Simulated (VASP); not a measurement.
## Hg4Pt: the relaxed cell at several levels

Aim: relax Hg4Pt at several levels and hold each cell against experiment. The levels: PBEsol, LDA, PBE, r2SCAN and PBEsol + D3(BJ). The start is a cell from a database of measured crystal structures.

Program: VASP 6.6.1. Level of theory: PBEsol; plane waves and PAW (Hg, Pt), in the first sound run; inputs show where later runs differ. Results are calculated unless marked as measured.

## Step 1: Starting point

Before any relaxation, the start is as follows. Symmetry: Im-3m, No. 229, cubic system. The conventional cell has a = 6.200 Å, b = 6.200 Å, c = 6.200 Å, α = 90.00°, β = 90.00°, γ = 90.00°. Hg has 2 Pt at 2.68 Å nearest. Pt has 8 Hg at 2.68 Å nearest. Farther neighbours are not listed.

As a file:

```cif
data_structure
_symmetry_space_group_name_H-M 'P 1'
_symmetry_Int_Tables_number 1
_cell_length_a 5.3694
_cell_length_b 5.3694
_cell_length_c 5.3694
_cell_angle_alpha 109.471
_cell_angle_beta 109.471
_cell_angle_gamma 109.471
_cell_volume 119.17
loop_
_atom_site_label
_atom_site_type_symbol
_atom_site_fract_x
_atom_site_fract_y
_atom_site_fract_z
_atom_site_occupancy
Hg1 Hg 0.50000 0.50000 0.50000 1
Hg2 Hg 0.50000 0.00000 0.00000 1
Hg3 Hg 0.00000 0.00000 0.50000 1
Hg4 Hg 0.00000 0.50000 0.00000 1
Pt5 Pt 0.00000 0.00000 0.00000 1
```

## Step 2: Relaxation with PBEsol

Properties are meant for the cell that this level of theory prefers, so cell and atoms are relaxed first (ISIF = 3) until forces and stress are small; EDIFFG sets the threshold. PBEsol restores the gradient expansion of exchange and is tuned for the cells of solids.

Input file INCAR:

```
SYSTEM = Hg4Pt
PREC = Accurate
ENCUT = 520
EDIFF = 1E-06
NELM = 100
ISMEAR = -1
SIGMA = 0.05
LREAL = .FALSE.
ALGO = Normal
GGA = PS
NBANDS = 35
LASPH = .TRUE.
LORBIT = 11
LWAVE = .FALSE.
LCHARG = .FALSE.
KPAR = 2
IBRION = 2
NSW = 60
ISIF = 3
EDIFFG = -0.01
```

Input file POSCAR:

```
Hg4Pt
1.0
   -3.1000500000      3.1000500000      3.1000500000
    3.1000500000     -3.1000500000      3.1000500000
    3.1000500000      3.1000500000     -3.1000500000
Hg Pt
4 1
Direct
    0.5000000000      0.5000000000      0.5000000000
    0.5000000000      0.0000000000      0.0000000000
    0.0000000000      0.0000000000      0.5000000000
    0.0000000000      0.5000000000      0.0000000000
    0.0000000000      0.0000000000      0.0000000000
```

Input file KPOINTS:

```
Automatic mesh
0
Gamma
6 6 6
0 0 0
```

Potentials, in the order of the species: Hg and Pt (PBE family, release 64).

On the command line:

```
$ mpirun -np 2 vasp_std
```

What it wrote:

```text
[banner, memory and clock lines left out]
running    2 mpi-ranks, on    1 nodes
 distrk:  each k-point on    1 cores,    2 groups
 distr:  one band on    1 cores,    1 groups

 POSCAR found type information on POSCAR HgPt
 POSCAR found :  2 types and       5 ions
|                                                                             |
|               ----> ADVICE to this user running VASP <----                  |
|                                                                             |
|     You enforced a specific xc type in the INCAR file but a different       |
|     [... a line on the potential file left out ...]
|     I HOPE YOU KNOW WHAT YOU ARE DOING!                                     |
|                                                                             |

 LDA part: xc-table for (Slater+PW92), standard interpolation
 POSCAR, INCAR and KPOINTS ok, starting setup
 FFT: planning ... GRIDC
 FFT: planning ... GRID_SOFT
 FFT: planning ... GRID
 WAVECAR not read
 entering main loop
       N       E                     dE             d eps       ncg     rms          rms(c)
DAV:   1     0.478316678458E+03    0.47832E+03   -0.29386E+04  1120   0.159E+03
DAV:   2     0.895041582891E+01   -0.46937E+03   -0.45431E+03  1170   0.410E+02
DAV:   3    -0.103472199457E+02   -0.19298E+02   -0.18982E+02  1300   0.849E+01
DAV:   4    -0.105210089453E+02   -0.17379E+00   -0.17360E+00  1196   0.681E+00
DAV:   5    -0.105222999834E+02   -0.12910E-02   -0.12910E-02  1187   0.622E-01    0.142E+01
DAV:   6    -0.993368095138E+01    0.58862E+00   -0.11202E+00  1170   0.919E+00    0.929E+00
DAV:   7    -0.981184804196E+01    0.12183E+00   -0.42837E-01  1167   0.413E+00    0.276E+00
DAV:   8    -0.980775901205E+01    0.40890E-02   -0.51336E-02  1203   0.178E+00    0.247E-01
DAV:   9    -0.980704210787E+01    0.71690E-03   -0.49525E-03  1150   0.405E-01    0.213E-01
DAV:  10    -0.980701501565E+01    0.27092E-04   -0.43599E-04  1179   0.157E-01    0.921E-02
DAV:  11    -0.980701924855E+01   -0.42329E-05   -0.12120E-04  1138   0.829E-02    0.137E-02
DAV:  12    -0.980701898947E+01    0.25908E-06   -0.52136E-06   949   0.143E-02
   1 F= -.98070190E+01 E0= -.98018798E+01  d E =-.980702E+01
 curvature:   0.00 expect dE= 0.000E+00 dE for cont linesearch  0.000E+00
 trial: gam= 0.00000 g(F)=  0.756E-58 g(S)=  0.450E-01 ort = 0.000E+00 (trialstep = 0.100E+01)
 search vector abs. value=  0.450E-01
 bond charge predicted
       N       E                     dE             d eps       ncg     rms          rms(c)
DAV:   1    -0.107018226512E+02   -0.89480E+00   -0.18486E+01  1138   0.363E+01    0.714E+00
DAV:   2    -0.989449751130E+01    0.80733E+00   -0.28679E+00  1138   0.130E+01    0.259E+00
DAV:   3    -0.982457235781E+01    0.69925E-01   -0.32281E-01  1135   0.450E+00    0.237E+00
DAV:   4    -0.981454016434E+01    0.10032E-01   -0.37653E-02  1120   0.107E+00    0.157E+00
DAV:   5    -0.981009241112E+01    0.44478E-02   -0.50584E-03  1137   0.526E-01    0.248E-01
DAV:   6    -0.981006815138E+01    0.24260E-04   -0.93674E-04  1150   0.172E-01    0.280E-02
DAV:   7    -0.981007647141E+01   -0.83200E-05   -0.18577E-05  1158   0.275E-02    0.169E-02
DAV:   8    -0.981008123444E+01   -0.47630E-05   -0.81442E-06  1158   0.180E-02    0.695E-03
DAV:   9    -0.981008092948E+01    0.30496E-06   -0.10035E-06   611   0.876E-03
   2 F= -.98100809E+01 E0= -.98048171E+01  d E =-.306194E-02
 trial-energy change:   -0.003062  1 .order   -0.004129   -0.045049    0.036792
 step:   0.5310(harm=  0.5504)  dis= 0.00000  next Energy=    -9.818819 (dE=-0.118E-01)
 bond charge predicted
       N       E                     dE             d eps       ncg     rms          rms(c)
DAV:   1    -0.100183991294E+02   -0.20832E+00   -0.40563E+00  1141   0.168E+01    0.300E+00
DAV:   2    -0.983609473851E+01    0.18230E+00   -0.67920E-01  1144   0.622E+00    0.980E-01
DAV:   3    -0.982148776874E+01    0.14607E-01   -0.77139E-02  1141   0.229E+00    0.920E-01
DAV:   4    -0.981939500746E+01    0.20928E-02   -0.84343E-03  1120   0.524E-01    0.587E-01
DAV:   5    -0.981874247806E+01    0.65253E-03   -0.10048E-03  1131   0.187E-01    0.648E-02
DAV:   6    -0.981874051224E+01    0.19658E-05   -0.15440E-04  1167   0.707E-02    0.133E-02
DAV:   7    -0.981874250132E+01   -0.19891E-05   -0.69630E-06  1127   0.173E-02    0.531E-03
DAV:   8    -0.981874411733E+01   -0.16160E-05   -0.11071E-06   709   0.621E-03    0.162E-03
DAV:   9    -0.981874445618E+01   -0.33885E-06   -0.12987E-07   560   0.252E-03
   3 F= -.98187445E+01 E0= -.98135413E+01  d E =-.117255E-01
 curvature:  -0.27 expect dE=-0.212E-06 dE for cont linesearch -0.212E-06
 trial: gam= 0.00000 g(F)=  0.934E-58 g(S)=  0.772E-06 ort =-0.187E-03 (trialstep = 0.906E+00)
 search vector abs. value=  0.772E-06
 reached required accuracy - stopping structural energy minimisation
```

Elapsed: 38 s, on 2 MPI ranks of AMD EPYC 9R45, shared host; peak memory 0.5 GiB; 68 s of CPU time.

The logs omit lines about the potential files and the build; timing stands in the text.

From OUTCAR (step 2):

```text
ion  position               nearest neighbor table
   1  0.500  0.500  0.500-   5 2.68   5 2.68   4 3.10   2 3.10   2 3.10   4 3.10   3 3.10   3 3.10

  LATTYP: Found a body centered cubic cell.
 ALAT       =     6.2001000000

 Subroutine GETGRP returns: Found 48 space group operations
 (whereof 48 operations were pure point group operations)

The static configuration has the point symmetry O_h .

 Found     16 irreducible k-points:

   k-points           NKPTS =     16   k-points in BZ     NKDIM =     16   number of bands    NBANDS=     35

   dimension x,y,z NGX =    40 NGY =   40 NGZ =   40
   dimension x,y,z NGXF=    80 NGYF=   80 NGZF=   80

   ENCUT  =  520.0 eV  38.22 Ry    6.18 a.u.   9.98  9.98  9.98*2*pi/ulx,y,z

   NELECT =      58.0000    total number of electrons

 k-points in reciprocal lattice and weights: Automatic mesh
   0.00000000  0.00000000  0.00000000       0.005
   0.16666667  0.00000000  0.00000000       0.056
   0.33333333  0.00000000  0.00000000       0.056
   0.50000000  0.00000000  0.00000000       0.028
   0.16666667  0.16666667  0.00000000       0.111
   0.33333333  0.16666667 -0.00000000       0.222
   0.33333333  0.33333333  0.00000000       0.037
   0.16666667  0.16666667  0.16666667       0.037
   0.33333333  0.16666667  0.16666667       0.056
[...]
0.50000000  0.50000000  0.33333333       0.056
   0.50000000  0.50000000  0.50000000       0.005

 average (electrostatic) potential at core
       1 -40.2372       2 -40.2372       3 -40.2372       4 -40.2372       5 -70.8373

 E-fermi :   3.1833

 k-point     1 :       0.0000    0.0000    0.0000
  band No.  band energies     occupation
    ...
     25       0.8528      2.00000
     26       0.8528      2.00000
     27       3.0450      1.88152
     28       3.0450      1.88152
     29       3.0450      1.88152
     30       4.1608      0.00000
     31       4.1608      0.00000
     32       4.1608      0.00000
     33       4.7293      0.00000
     34       4.7293      0.00000
    ...

 k-point     2 :       0.1667    0.0000    0.0000
  band No.  band energies     occupation
    ...
     25       0.7179      2.00000
     26       0.7246      2.00000
     27       1.4851      2.00000
     28       2.0941      2.00000
     29       3.2075      0.76252
     30       3.8666      0.00000
     31       4.1058      0.00000
     32       4.4461      0.00000
     33       5.8551      0.00000
     34       5.9272      0.00000
    ...

 k-point     3 :       0.3333    0.0000    0.0000
  band No.  band energies     occupation
    ...
     25      -0.0604      2.00000
     26       0.5453      2.00000
     27       0.6315      2.00000
     28       1.0217      2.00000
     29       3.2351      0.52363
     30       3.7297      0.00004
     31       4.2328      0.00000
     32       5.5017      0.00000
     33       6.7481      0.00000
     34       8.0249      0.00000
    ...

  Total       -0.0051650     -0.0051650     -0.0051650     -0.0000000      0.0000000     -0.0000000
  in kB       -0.0681267     -0.0681267     -0.0681267     -0.0000000      0.0000000     -0.0000000
  external PRESSURE =      -0.0681267 kB  Pullay stress =       0.0000000 kB

  energy-cutoff  :      520.00
  volume of cell :      121.47
      direct lattice vectors                 reciprocal lattice vectors
    -3.119863121  3.119863121  3.119863121     0.000000000  0.160263441  0.160263441
     3.119863121 -3.119863121  3.119863121     0.160263441  0.000000000  0.160263441
     3.119863121  3.119863121 -3.119863121     0.160263441  0.160263441  0.000000000

 POSITION                                       TOTAL-FORCE (eV/Angst)
 -----------------------------------------------------------------------------------
      1.55993      1.55993      1.55993        -0.000000      0.000000      0.000000
     -1.55993      1.55993      1.55993         0.000000     -0.000000      0.000000
      1.55993      1.55993     -1.55993         0.000000      0.000000     -0.000000
      1.55993     -1.55993      1.55993        -0.000000      0.000000     -0.000000
      0.00000     -0.00000      0.00000         0.000000     -0.000000     -0.000000
 -----------------------------------------------------------------------------------
    total drift:                                0.000000     -0.000000      0.000000

  FREE ENERGIE OF THE ION-ELECTRON SYSTEM (eV)
  ---------------------------------------------------
  free  energy   TOTEN  =        -9.8187444562 eV

  energy  without entropy=       -9.8083382135  energy(sigma->0) =       -9.81354133

 reached required accuracy - stopping structural energy minimisation

 total charge
# of ion       s       p       d       tot
------------------------------------------
    1        0.835   0.337   9.324  10.496
    2        0.835   0.337   9.324  10.496
    3        0.835   0.337   9.324  10.496
    4        0.835   0.337   9.324  10.496
    5        0.646   0.592   8.110   9.349
--------------------------------------------------
tot          3.985   1.940  45.406  51.331

[... 3 further parts left out ...]
```

CONTCAR:

```
Hg4Pt
   1.00000000000000
    -3.1198631210122820    3.1198631210122820    3.1198631210122820
     3.1198631210122820   -3.1198631210122820    3.1198631210122820
     3.1198631210122820    3.1198631210122820   -3.1198631210122820
  Hg              Pt
     4     1
Direct
     0.5000000000000000    0.5000000000000000    0.5000000000000000
     0.5000000000000000    0.0000000000000000    0.0000000000000000
     0.0000000000000000    0.0000000000000000    0.5000000000000000
     0.0000000000000000    0.5000000000000000    0.0000000000000000
     0.0000000000000000    0.0000000000000000    0.0000000000000000
```

The k-mesh is coarse for a metal. The PAW data sets were made with PBE, which is usual practice but a small mismatch for other functionals. The run keeps the 48 symmetry operations of its start, so it cannot find a distortion of lower symmetry.

Step by step:

| step | energy less that of the first step (eV) | largest force (eV/Å) | pressure (GPa) | volume (Å³) |
| --- | --- | --- | --- | --- |
| 1 | 0.0000 | 0.0000 | 1.68 | 119.17 |
| 2 | -0.0031 | 0.0000 | -1.32 | 123.53 |
| 3 | -0.0117 | 0.0000 | -0.01 | 121.47 |

| conventional cell, symmetrised | before | after | change |
| --- | --- | --- | --- |
| a (Å) | 6.200 | 6.240 | +0.6 % |
| b (Å) | 6.200 | 6.240 | +0.6 % |
| c (Å) | 6.200 | 6.240 | +0.6 % |
| volume (Å³/atom) | 23.83 | 24.29 | +1.9 % |

Final coordinates:

```
Hg Pt
1.0
    -3.11986    3.11986    3.11986
     3.11986   -3.11986    3.11986
     3.11986    3.11986   -3.11986
Hg Pt
4 1
Direct
  0.50000 0.50000 0.50000
  0.50000 0.00000 0.00000
  0.00000 0.00000 0.50000
  0.00000 0.50000 0.00000
  0.00000 0.00000 0.00000
```

Numbers from this step:

```yaml
electrons: 58
bands: 35
irreducible_k_points: 16
symmetry_operations: 48
free_energy_toten: -9.819 eV
energy_at_zero_smearing: -9.814 eV
fermi_energy: 3.183 eV
pressure: -0.006813 GPa
metallic: yes
scf_cycles_over_all_ionic_steps: 30
```

It ends with forces that vanish by symmetry and a pressure of -0.01 GPa. The volume lies +1.9 % from that of the database's start. The conventional cell has a = 6.240 Å.

(Part 1 of 3 ends here.)

[Lines on the potential files, build, host, timing and source positions are cut from VASP's logs without a mark.]

[Logs are printed without paths, hosts, clocks, repeated set-up lines and the standing remarks that a program may print on its own settings, such as how far it seeks lower states.]

[Hosts, paths, dates, database ids (printed as entryN), source tags and the programs' standing remarks are cut or masked in the printed files.]

[A measured line is paired with the nearest computed mode of its activity, which favours agreement.]

[In band tables of VASP the shares of atoms and orbitals are scaled to a sum of 1 inside the atoms' spheres.]
